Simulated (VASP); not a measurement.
# NbRh (P4/mmm) in VASP: a series of runs

Runs on NbRh. Level: r2SCAN. Tasks: single point.

Program: VASP 6.6.1. These are calculated values, not measurements. Logs are shortened: lines on timing, memory, paths and dates and some standing lists are left out, and cuts for length are marked.

## Step 1: The cell of the first run

Symmetry: P4/mmm, No. 123, tetragonal system. The conventional cell has a = 2.842 Å, b = 2.842 Å, c = 3.961 Å, α = 90.00°, β = 90.00°, γ = 90.00°. Within 3.7 Å of Nb (site symmetry 4/mmm) lie 8 Rh at 2.82 Å and 4 Nb at 2.84 Å. Within 3.7 Å of Rh (site symmetry 4/mmm) lie 8 Nb at 2.82 Å and 4 Rh at 2.84 Å.

## Step 2: Single point, r2SCAN (strain +0.000 along x and y, +0.040 along z)

The input, POSCAR:

```
NbRh
1.0
    2.8420000000      0.0000000000      0.0000000000
    0.0000000000      2.8420000000      0.0000000000
    0.0000000000      0.0000000000      3.9613600000
Nb Rh
1 1
Direct
    0.0000000000      0.0000000000      0.0000000000
    0.5000000000      0.5000000000      0.5000000000
```

The input, INCAR.step1:

```
ALGO     = Normal         # electronic algorithm
EDIFF    = 1E-4           # SCF threshold, eV
ENCUT    = 520            # plane-wave cutoff, eV
GGA      = PE             # functional
ISMEAR   = 0              # smearing method
LASPH    = T              # aspherical terms in the spheres
LCHARG   = F              # write CHGCAR
LREAL    = F              # projectors in reciprocal space
LWAVE    = T              # write WAVECAR
NBANDS   = 21             # bands
NELM     = 100            # most SCF steps
PREC     = Accurate       # precision mode
SIGMA    = 0.15           # smearing width, eV
```

The input, INCAR.step2:

```
ALGO     = Normal         # electronic algorithm
EDIFF    = 1E-6           # SCF threshold, eV
ENCUT    = 520            # plane-wave cutoff, eV
ISIF     = 2              # what is computed and relaxed
ISMEAR   = 0              # smearing method
ISTART   = 1            
LASPH    = T              # aspherical terms in the spheres
LCHARG   = F              # write CHGCAR
LMIXTAU  = T            
LREAL    = F              # projectors in reciprocal space
LWAVE    = F              # write WAVECAR
METAGGA  = R2SCAN         # meta-GGA
NBANDS   = 21             # bands
NELM     = 100            # most SCF steps
PREC     = Accurate       # precision mode
SIGMA    = 0.15           # smearing width, eV
```

The input, KPOINTS:

```
k-points
0
Gamma
  16 16 12
```

Potentials or basis: VASP PAW PBE potentials, release 64 (Nb_sv, Rh_pv).

On the command line:

```bash
$ cat potpaw_PBE.64/Nb_sv/POTCAR potpaw_PBE.64/Rh_pv/POTCAR > POTCAR
$ cp INCAR.step1 INCAR
$ mpirun -np 1 vasp_std > vasp.out
$ cp INCAR.step2 INCAR
$ mpirun -np 1 vasp_std > vasp.out
```

OUTCAR:

```text
EDIFF = 1E-6
   ENCUT = 520
   ISIF = 2
   ISMEAR = 0
   ISTART = 1
   LASPH = T
   LREAL = F
   METAGGA = R2SCAN
   NELM = 100
   PREC = Accurate

 ion  position               nearest neighbor table
   1  0.000  0.000  0.000-   2 2.82   2 2.82   2 2.82   2 2.82   2 2.82   2 2.82   2 2.82   2 2.82

   2  0.500  0.500  0.500-   1 2.82   1 2.82   1 2.82   1 2.82   1 2.82   1 2.82   1 2.82   1 2.82

  LATTYP: Found a simple tetragonal cell.
 ALAT       =     2.8420000000
 C/A-ratio  =     1.3938634764

  Lattice vectors:

 A1 = (   2.8420000000,   0.0000000000,   0.0000000000)
 A2 = (   0.0000000000,   2.8420000000,   0.0000000000)
 A3 = (   0.0000000000,   0.0000000000,   3.9613600000)

Analysis of symmetry for initial positions (statically):
=====================================================================
 Subroutine PRICEL returns:
 Original cell was already a primitive cell.

 Routine SETGRP: Setting up the symmetry group for a
 simple tetragonal supercell.

 Subroutine GETGRP returns: Found 16 space group operations
 (whereof 16 operations were pure point group operations)
 out of a pool of 16 trial point group operations.

The static configuration has the point symmetry D_4h.

Analysis of symmetry for dynamics (positions and initial velocities):
=====================================================================
 Subroutine PRICEL returns:
 Original cell was already a primitive cell.

 Routine SETGRP: Setting up the symmetry group for a
 simple tetragonal supercell.

 Subroutine GETGRP returns: Found 16 space group operations
 (whereof 16 operations were pure point group operations)
 out of a pool of 16 trial point group operations.

The dynamic configuration has the point symmetry D_4h.

 Subroutine INISYM returns: Found 16 space group operations
 (whereof 16 operations are pure point group operations),
 and found     1 'primitive' translations

----------------------------------------------------------------------------------------

                                     Primitive cell

  volume of cell :      31.9958

  direct lattice vectors                    reciprocal lattice vectors
     2.842000000  0.000000000  0.000000000     0.351864884  0.000000000  0.000000000
     0.000000000  2.842000000  0.000000000     0.000000000  0.351864884  0.000000000
     0.000000000  0.000000000  3.961360000     0.000000000  0.000000000  0.252438556

  length of vectors
[... 80 lines left out ...]
   ENCUT  =  520.0 eV  38.22 Ry    6.18 a.u.   5.28  5.28  7.37*2*pi/ulx,y,z
   NELM   =    100;   NELMIN=  2; NELMDL=  0     # of ELM steps
   EDIFF  = 0.1E-05   stopping-criterion for ELM
   LREAL  =      F    real-space projection
   EDIFFG = 0.1E-04   stopping-criterion for IOM
   NSW    =      0    number of steps for IOM
   IBRION =     -1    ionic relax: 0-MD 1-quasi-New 2-CG
   NFREE  =      0    steps in history (QN), initial steepest desc. (CG)
   ISIF   =      2    stress and relaxation
   ISYM   =      2    0-nonsym 1-usesym 2-fastsym
   POTIM  = 0.5000    time-step for ionic-motion
   TEBEG  =    0.0;   TEEND  =   0.0 temperature during run
   PSTRESS=    0.0 pullay stress
   NELECT =      28.0000    total number of electrons
   NUPDOWN=      -1.0000    fix difference up-down
   EMIN   =  10.00;   EMAX   =-10.00  energy-range for DOS
   EFERMI =   0.00;   METHOD = LEGACY
   ISMEAR =     0;   SIGMA  =   0.15  broadening in eV -4-tet -1-fermi 0-gaus
   EFERMI_NEDOS =   21; number of points for ismear=-14 and -15
   IALGO  =     38    algorithm
   IMIX   =      4    mixing-type and parameters
     AMIX     =   0.40;   BMIX     =  1.00
     AMIX_MAG =   1.60;   BMIX_MAG =  1.00
  volume/ion in A,a.u.               =      16.00       107.96
  Fermi-wavevector in a.u.,A,eV,Ry     =   1.565898  2.959117 33.361965  2.452035
  Thomas-Fermi vector in A             =   2.668306
   LORBIT       =      0    0 simple, 1 ext, 2 COOP (PROOUT), +10 PAW based schemes
   METAGGA = R2SCAN    functional components
   LHFCALC =     F    Hartree Fock is set to
   AEXX    =    0.0000 exact exchange contribution
   IVDW    =     0    specifies the selected vdW correction
   LEPSILON=     F    determine dielectric tensor
   LRPA    =     F    only Hartree local field effects (RPA)
 non-spin polarized calculation
 Gauss-broadening in eV      SIGMA  =   0.15
  energy-cutoff  :      520.00
  volume of cell :       32.00
 maximum number of plane-waves:       888
 NGX is ok and might be reduce to    24
   NGX = 11   NGY = 11   NGZ = 15

 number of electron      27.9999998 magnetization

 Free energy of the ion-electron system (eV)
  ---------------------------------------------------
  ext. energy  EPLUGINS =         0.00000000
  ---------------------------------------------------
  free energy    TOTEN  =       -49.87325349 eV

  energy without entropy =      -49.85117091  energy(sigma->0) =      -49.86221220

 E-fermi :  11.3685     XC(G=0): -14.2830

 val. band max:       11.3600169056   @ k =   0.5000   0.1250   0.0833
 cond. band min:      11.3704046893   @ k =   0.1875   0.1875   0.0833
 fundamental gap:      0.0103877837
 Fermi energy:        11.3684652784

 k-point     1 :       0.0000    0.0000    0.0000
  band No.  band energies     occupation
      1     -45.3887      2.00000
      2     -36.4029      2.00000
      3     -36.1633      2.00000
      4     -36.1633      2.00000
      5     -20.7337      2.00000
      6     -20.1614      2.00000
[... 565 lines left out ...]
     20      23.7219      0.00000
     21      26.1391      0.00000

 [... further k-points ...]

------------------------ aborting loop because EDIFF is reached ----------------------------------------

  FORCE on cell =-STRESS in cart. coord.  units (eV):
  Direction    XX          YY          ZZ          XY          YZ          ZX
  --------------------------------------------------------------------------------------
  -------------------------------------------------------------------------------------
  Total       -0.6137210     -0.6137210     -1.9149903      0.0000000     -0.0000000      0.0000000
  in kB      -30.7318767    -30.7318767    -95.8925151      0.0000000     -0.0000000      0.0000000
  external PRESSURE =     -52.4520895 kB  Pullay stress =       0.0000000 kB

 VOLUME and BASIS-vectors are now :
 -----------------------------------------------------------------------------
  energy-cutoff  :      520.00
  volume of cell :       32.00
      direct lattice vectors                 reciprocal lattice vectors
     2.842000000  0.000000000  0.000000000     0.351864884  0.000000000  0.000000000
     0.000000000  2.842000000  0.000000000     0.000000000  0.351864884  0.000000000
     0.000000000  0.000000000  3.961360000     0.000000000  0.000000000  0.252438556

 POSITION                                       TOTAL-FORCE (eV/Angst)
 -----------------------------------------------------------------------------------
      0.00000      0.00000      0.00000         0.000000      0.000000      0.000000
      1.42100      1.42100      1.98068         0.000000      0.000000      0.000000
 -----------------------------------------------------------------------------------
    total drift:                                0.000000      0.000000     -0.000000

  FREE ENERGIE OF THE ION-ELECTRON SYSTEM (eV)
  ---------------------------------------------------
  free  energy   TOTEN  =       -49.8732534933 eV

  energy  without entropy=      -49.8511709136  energy(sigma->0) =      -49.86221220
```

OUTCAR.step1:

```text
EDIFF = 1E-4
   ENCUT = 520
   GGA = PE
   ISMEAR = 0
   LASPH = T
[... 799 lines left out ...]
 -----------------------------------------------------------------------------------
      0.00000      0.00000      0.00000         0.000000      0.000000      0.000000
      1.42100      1.42100      1.98068         0.000000      0.000000      0.000000
 -----------------------------------------------------------------------------------
    total drift:                                0.000000      0.000000     -0.000000

  FREE ENERGIE OF THE ION-ELECTRON SYSTEM (eV)
  ---------------------------------------------------
  free  energy   TOTEN  =       -18.3174926289 eV

  energy  without entropy=      -18.2948561563  energy(sigma->0) =      -18.30617439
```

Run time: 4.8 min. Hardware: 1 thread of Intel Xeon 6975P-C (Granite Rapids), shared host; peak memory 0.32 GiB.

What came out:

| Item | Value |
| --- | --- |
| Free energy | -49.8733 eV |
| Pressure | -5.2 GPa |
| Band gap on the k mesh | zero (bands 14 and 15 overlap by 4.73 eV) |

Stress tensor (GPa, compression positive):
```
-3.07  0.00  0.00
 0.00 -3.07  0.00
 0.00  0.00 -9.59
```

Caveat: the cell differs from its parent crystal (strain +0.000 along x and y, +0.040 along z); the cell stands under tension; the PAW data sets were made with another functional, which shifts forces and pressure a little.

(Part 1 of 2 ends here.)
